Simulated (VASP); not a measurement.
# EuAsO3 (Pm-3m) in VASP: notebook, part 2 of 2

VASP 6.6.1. The steps go on from the part before.

## (4) Single point, LDA+U, collinear spin, ferromagnetic start

File INCAR:

```
SYSTEM = EuAsO3
PREC = Accurate
ENCUT = 520
EDIFF = 1E-6
ISMEAR = -1
SIGMA = 0.1
LREAL = .False.
LASPH = .True.
NELM = 150
ALGO = Normal
ISIF = 2
LWAVE = .False.
LCHARG = .False.
ISPIN = 2
MAGMOM = 9.1 0 0 0 0
LORBIT = 11
LMAXMIX = 6
LDAU = .True.
LDAUTYPE = 2
LDAUL = 3 -1 -1
LDAUU = 6 0 0
LDAUJ = 0 0 0
LDAUPRINT = 1
GGA = CA
NBANDS = 32
```

File KPOINTS:

```
Automatic mesh
0
Gamma
  6 6 6
  0 0 0
```

File POSCAR:

```
EuAsO3
1.0
    3.9984520000      0.0000000000      0.0000000000
    0.0000000000      3.9984520000      0.0000000000
    0.0000000000      0.0000000000      3.9984520000
Eu As O
1 1 3
Direct
    0.0000000000      0.0000000000      0.0000000000
    0.5000000000      0.5000000000      0.5000000000
    0.5000000000      0.5000000000      0.0000000000
    0.5000000000      0.0000000000      0.5000000000
    0.0000000000      0.5000000000      0.5000000000
```

Potentials or basis: VASP PAW PBE potentials, release 64 (Eu, As, O).

On the command line:

```console
$ cat potpaw_PBE.64/Eu/POTCAR potpaw_PBE.64/As/POTCAR potpaw_PBE.64/O/POTCAR > POTCAR
$ mpirun -np 1 vasp_std > vasp.out
```

OUTCAR:

```text
SYSTEM = EuAsO3
   PREC = Accurate
   ENCUT = 520
   EDIFF = 1E-6
   ISMEAR = -1
   LREAL = .False.
   LASPH = .True.
   NELM = 150
   ISIF = 2
   ISPIN = 2
   LORBIT = 11
   GGA = CA

 ion  position               nearest neighbor table
   1  0.000  0.000  0.000-
   2  0.500  0.500  0.500-   3 2.00   4 2.00   5 2.00   3 2.00   4 2.00   5 2.00
   3  0.500  0.500  0.000-   2 2.00   2 2.00
   4  0.500  0.000  0.500-   2 2.00   2 2.00
   5  0.000  0.500  0.500-   2 2.00   2 2.00

  LATTYP: Found a simple cubic cell.
 ALAT       =     3.9984520000

  Lattice vectors:

 A1 = (   3.9984520000,   0.0000000000,   0.0000000000)
 A2 = (   0.0000000000,   3.9984520000,   0.0000000000)
 A3 = (   0.0000000000,   0.0000000000,   3.9984520000)

Analysis of symmetry for initial positions (statically):
=====================================================================
 Subroutine PRICEL returns:
 Original cell was already a primitive cell.

 Routine SETGRP: Setting up the symmetry group for a
 simple cubic supercell.

 Subroutine GETGRP returns: Found 48 space group operations
 (whereof 48 operations were pure point group operations)
 out of a pool of 48 trial point group operations.

The static configuration has the point symmetry O_h .

Analysis of symmetry for dynamics (positions and initial velocities):
=====================================================================
 Subroutine PRICEL returns:
 Original cell was already a primitive cell.

 Routine SETGRP: Setting up the symmetry group for a
 simple cubic supercell.

 Subroutine GETGRP returns: Found 48 space group operations
 (whereof 48 operations were pure point group operations)
 out of a pool of 48 trial point group operations.

The dynamic configuration has the point symmetry O_h .

Analysis of structural, dynamic, and magnetic symmetry:
=====================================================================
 Subroutine PRICEL returns:
 Original cell was already a primitive cell.

 Routine SETGRP: Setting up the symmetry group for a
 simple cubic supercell.

 Subroutine GETGRP returns: Found 48 space group operations
 (whereof 48 operations were pure point group operations)
 out of a pool of 48 trial point group operations.

The overall configuration has the point symmetry O_h .

 Subroutine INISYM returns: Found 48 space group operations
 (whereof 48 operations are pure point group operations),
 and found     1 'primitive' translations

[... 168 lines left out ...]
  o =  0.0034  v =  0.0000  0.0000  0.0000  0.0000  0.0000  0.0000  0.0000 -0.6124 -0.0000  0.7906 -0.0000 -0.0001  0.0001 -0.0001      0.0000  0.0000  0.0000  0.0000  0.0000  0.0000  0.0000  0.0000  0.0000  0.0000  0.0000  0.0000  0.0000  0.0000
  o =  0.0034  v =  0.0000  0.0000  0.0000  0.0000  0.0000  0.0000  0.0000 -0.0000 -0.0000  0.0001 -0.0000 -0.0000 -1.0000 -0.0000      0.0000  0.0000  0.0000  0.0000  0.0000  0.0000  0.0000  0.0000  0.0000  0.0000  0.0000  0.0000  0.0000  0.0000
  o =  0.9503  v =  0.0000 -1.0000 -0.0000  0.0000  0.0000  0.0000  0.0000  0.0000  0.0000  0.0000  0.0000  0.0000  0.0000  0.0000      0.0000  0.0000  0.0000  0.0000  0.0000  0.0000  0.0000  0.0000  0.0000  0.0000  0.0000  0.0000  0.0000  0.0000
  o =  0.9712  v =  0.0000 -0.0000 -0.0000 -0.0000 -0.7905 -0.0128 -0.6123  0.0000  0.0000  0.0000  0.0000  0.0000  0.0000  0.0000      0.0000  0.0000  0.0000  0.0000  0.0000  0.0000  0.0000  0.0000  0.0000  0.0000  0.0000  0.0000  0.0000  0.0000
  o =  0.9712  v =  0.6124  0.0000 -0.7906 -0.0000  0.0000 -0.0000 -0.0000  0.0000  0.0000  0.0000  0.0000  0.0000  0.0000  0.0000      0.0000  0.0000  0.0000  0.0000  0.0000  0.0000  0.0000  0.0000  0.0000  0.0000  0.0000  0.0000  0.0000  0.0000
  o =  0.9712  v =  0.0000 -0.0000  0.0000 -0.0000  0.0101 -0.9999  0.0078  0.0000  0.0000  0.0000  0.0000  0.0000  0.0000  0.0000      0.0000  0.0000  0.0000  0.0000  0.0000  0.0000  0.0000  0.0000  0.0000  0.0000  0.0000  0.0000  0.0000  0.0000
  o =  0.9748  v = -0.7906  0.0000 -0.6124 -0.0000  0.0000 -0.0000 -0.0000  0.0000  0.0000  0.0000  0.0000  0.0000  0.0000  0.0000      0.0000  0.0000  0.0000  0.0000  0.0000  0.0000  0.0000  0.0000  0.0000  0.0000  0.0000  0.0000  0.0000  0.0000
  o =  0.9748  v =  0.0000 -0.0000  0.0000 -0.0382  0.6119 -0.0000 -0.7900  0.0000  0.0000  0.0000  0.0000  0.0000  0.0000  0.0000      0.0000  0.0000  0.0000  0.0000  0.0000  0.0000  0.0000  0.0000  0.0000  0.0000  0.0000  0.0000  0.0000  0.0000
  o =  0.9748  v =  0.0000  0.0000 -0.0000  0.9993  0.0234 -0.0000 -0.0302  0.0000  0.0000  0.0000  0.0000  0.0000  0.0000  0.0000      0.0000  0.0000  0.0000  0.0000  0.0000  0.0000  0.0000  0.0000  0.0000  0.0000  0.0000  0.0000  0.0000  0.0000

 number of electron      39.9999979 magnetization       6.8836389

 Free energy of the ion-electron system (eV)
  ---------------------------------------------------
  ext. energy  EPLUGINS =         0.00000000
  ---------------------------------------------------
  free energy    TOTEN  =       -42.98625814 eV

  energy without entropy =      -42.91595753  energy(sigma->0) =      -42.95110784

 E-fermi :   4.4881     XC(G=0): -11.6893

 val. band max:        4.4637126751   @ k =   0.3333   0.3333   0.1667
 cond. band min:       4.5253784413   @ k =   0.5000   0.1667   0.0000
 fundamental gap:      0.0616657662
 Fermi energy:         4.4880615280

 spin component 1

 k-point     1 :       0.0000    0.0000    0.0000
  band No.  band energies     occupation
      1     -34.7620      1.00000
      2     -15.8422      1.00000
      3     -13.7853      1.00000
      4     -13.7853      1.00000
      5     -13.7853      1.00000
      6     -12.9309      1.00000
[... 689 lines left out ...]
     31      11.3290      0.00000
     32      11.3290      0.00000
 Fermi energy:         4.4880615280

 spin component 2

 k-point     1 :       0.0000    0.0000    0.0000
  band No.  band energies     occupation
      1     -31.9432      1.00000
      2     -15.8426      1.00000
      3     -12.9578      1.00000
      4     -12.9578      1.00000
      5     -11.7220      1.00000
      6     -11.7220      1.00000
[... 689 lines left out ...]
     31      14.1440      0.00000
     32      14.1440      0.00000

------------------------ aborting loop because EDIFF is reached ----------------------------------------

  FORCE on cell =-STRESS in cart. coord.  units (eV):
  Direction    XX          YY          ZZ          XY          YZ          ZX
  --------------------------------------------------------------------------------------
  -------------------------------------------------------------------------------------
  Total       -4.3954511     -4.3954511     -4.3954511      0.0000000      0.0000000      0.0000000
  in kB     -110.1636639   -110.1636639   -110.1636639      0.0000000      0.0000000      0.0000000
  external PRESSURE =    -110.1636639 kB  Pullay stress =       0.0000000 kB

 VOLUME and BASIS-vectors are now :
 -----------------------------------------------------------------------------
  energy-cutoff  :      520.00
  volume of cell :       63.93
      direct lattice vectors                 reciprocal lattice vectors
     3.998452000  0.000000000  0.000000000     0.250096787  0.000000000  0.000000000
     0.000000000  3.998452000  0.000000000     0.000000000  0.250096787  0.000000000
     0.000000000  0.000000000  3.998452000     0.000000000  0.000000000  0.250096787

 POSITION                                       TOTAL-FORCE (eV/Angst)
 -----------------------------------------------------------------------------------
      0.00000      0.00000      0.00000         0.000000      0.000000      0.000000
      1.99923      1.99923      1.99923         0.000000      0.000000      0.000000
      1.99923      1.99923      0.00000         0.000000      0.000000      0.000000
      1.99923      0.00000      1.99923         0.000000      0.000000      0.000000
      0.00000      1.99923      1.99923         0.000000      0.000000      0.000000
 -----------------------------------------------------------------------------------
    total drift:                                0.000000      0.000000     -0.000000

  FREE ENERGIE OF THE ION-ELECTRON SYSTEM (eV)
  ---------------------------------------------------
  free  energy   TOTEN  =       -42.9862581445 eV

  energy  without entropy=      -42.9159575317  energy(sigma->0) =      -42.95110784

 total charge

# of ion       s       p       d       f       tot
--------------------------------------------------
    1        2.008   5.717   0.209   6.793  14.727
    2        1.309   1.031   0.213   0.000   2.553
    3        1.564   3.389   0.000   0.000   4.953
    4        1.564   3.389   0.000   0.000   4.953
    5        1.564   3.389   0.000   0.000   4.953
--------------------------------------------------
tot          8.008  16.916   0.422   6.793  32.139

 magnetization (x)

# of ion       s       p       d       f       tot
--------------------------------------------------
    1       -0.012  -0.095   0.027   6.767   6.687
    2       -0.004  -0.002   0.000   0.000  -0.005
    3       -0.000  -0.019   0.000   0.000  -0.019
    4       -0.000  -0.019   0.000   0.000  -0.019
    5       -0.000  -0.019   0.000   0.000  -0.019
--------------------------------------------------
tot         -0.017  -0.153   0.027   6.767   6.625
```

Wall time 2.6 min (1 thread of Intel Xeon Platinum 8488C (Sapphire Rapids), shared host); peak memory 0.21 GiB.

Results:

* Free energy: -42.9863 eV
* Pressure: -11.0 GPa
* Net moment: 6.88 μB per cell
* Site moments: Eu +6.69; As -0.01; O -0.02 μB
* Valence electrons inside the program's atomic spheres: Eu 14.73; As 2.55; O 4.95

Eigenvalues of the final occupation matrices:
| site | spin | trace | eigenvalues |
| --- | --- | --- | --- |
| site 1 f | 1 | 6.79 | 0.95 0.97 0.97 0.97 0.97 0.97 0.97 |
| site 1 f | 2 | 0.01 | 0.00 0.00 0.00 0.00 0.00 0.00 0.00 |

Caveat: the PAW data sets were made with another functional, which shifts forces and pressure a little; spin-orbit coupling is left out, which moves the levels of the heavy elements; a cell with one magnetic atom can't hold antiferromagnetic order, which such compounds often take. The state reached can hang on the start; a lower one may exist.

## (5) Single point, LDA+U, collinear spin, ferromagnetic start

File INCAR:

```
SYSTEM = EuAsO3
PREC = Accurate ; ENCUT = 520
EDIFF = 1E-7 ; ISMEAR = -1
SIGMA = 0.1 ; LREAL = .False.
LASPH = .True. ; NELM = 150
ALGO = Normal ; ISIF = 2
LWAVE = .False. ; LCHARG = .False.
ISPIN = 2 ; MAGMOM = 9.1 0 0 0 0
LORBIT = 11 ; LMAXMIX = 6
LDAU = .True. ; LDAUTYPE = 2
LDAUL = 3 -1 -1 ; LDAUU = 8 0 0
LDAUJ = 0 0 0 ; LDAUPRINT = 1
GGA = CA ; NBANDS = 32
```

File KPOINTS:

```
regular mesh
0
Gamma
  6 6 6
  0 0 0
```

POSCAR is that of step 4.

On the command line:

```console
$ cat potpaw_PBE.64/Eu/POTCAR potpaw_PBE.64/As/POTCAR potpaw_PBE.64/O/POTCAR > POTCAR
$ mpirun -np 1 vasp_std > vasp.out
```

Run time: 84 s. Hardware: 1 thread of Intel Xeon Platinum 8488C (Sapphire Rapids), shared host; peak memory 0.21 GiB.

Results (log left out):

| Quantity | Value |
| --- | --- |
| Free energy | -42.8028 eV |
| Pressure | -11.7 GPa |
| Net moment | 6.95 μB per cell |
| Site moments | Eu +6.76; As -0.01; O -0.02 μB |
| Valence electrons inside the program's atomic spheres | Eu 14.79; As 2.54; O 4.95 |

Levels at points of the mesh, in eV from the Fermi level:
Spin up:
```csv
k point,band 19,band 20,band 21,band 22,band 23,band 24,band 25,band 26,band 27,band 28
"(0.00, 0.00, 0.00)",-0.61,-0.61,-0.61,-0.46,-0.46,-0.46,3.12,3.12,3.92,5.00
"(0.50, 0.00, 0.00)",-0.70,-0.70,-0.65,-0.56,-0.56,-0.08,4.80,4.97,4.98,5.65
"(0.50, 0.50, 0.00)",-0.74,-0.68,-0.68,-0.67,-0.60,1.98,3.79,3.79,5.40,5.73
"(0.50, 0.50, 0.50)",-0.73,-0.61,-0.44,-0.44,-0.44,2.16,2.16,2.16,3.95,6.16
```
Spin down:
```csv
k point,band 14,band 15,band 16,band 17,band 18,band 19
"(0.00, 0.00, 0.00)",-2.65,-2.30,-2.30,-2.30,3.73,3.73
"(0.50, 0.00, 0.00)",-3.06,-2.81,-2.81,-0.13,4.80,5.57
"(0.50, 0.50, 0.00)",-3.28,-3.28,-1.66,1.97,3.75,3.75
"(0.50, 0.50, 0.50)",-1.58,-1.58,-1.58,2.25,2.25,2.25
```

Eigenvalues of the final occupation matrices:
```csv
site,spin,trace,eigenvalues
site 1 f,1,6.86,0.97 0.98 0.98 0.98 0.98 0.98 0.98
site 1 f,2,0.01,0.00 0.00 0.00 0.00 0.00 0.00 0.00
```

Caveat: the PAW data sets were made with another functional, which shifts forces and pressure a little; spin-orbit coupling is left out, which moves the levels of the heavy elements; a cell with one magnetic atom can't hold antiferromagnetic order, which such compounds often take. The state reached can hang on the start; a lower one may exist.

## (6) Overview

```tsv
U	gap on the mesh (eV)	pressure (GPa)	moment (μB)
Eu f U = 2.0 eV	none	-9.6	6.74
Eu f U = 4.0 eV	none	-10.3	6.81
Eu f U = 6.0 eV	none	-11.0	6.88
Eu f U = 8.0 eV	none	-11.7	6.95
```

Alike in all rows: task single point; level LDA+U; potentials or basis VASP PAW PBE potentials, release 64 (Eu, As, O); spin collinear, ferromagnetic start; cell as given; k mesh 6 × 6 × 6; cutoff (eV) 520; smearing fermi-dirac 0.1 eV.

Every run on the cell as given and a fine mesh finds a metal.

Caveats: the PAW data sets were made with another functional, which shifts forces and pressure a little; spin-orbit coupling is left out, which moves the levels of the heavy elements; a cell with one magnetic atom can't hold antiferromagnetic order, which such compounds often take.

Absolute energies hang on the potentials; compare differences alone.
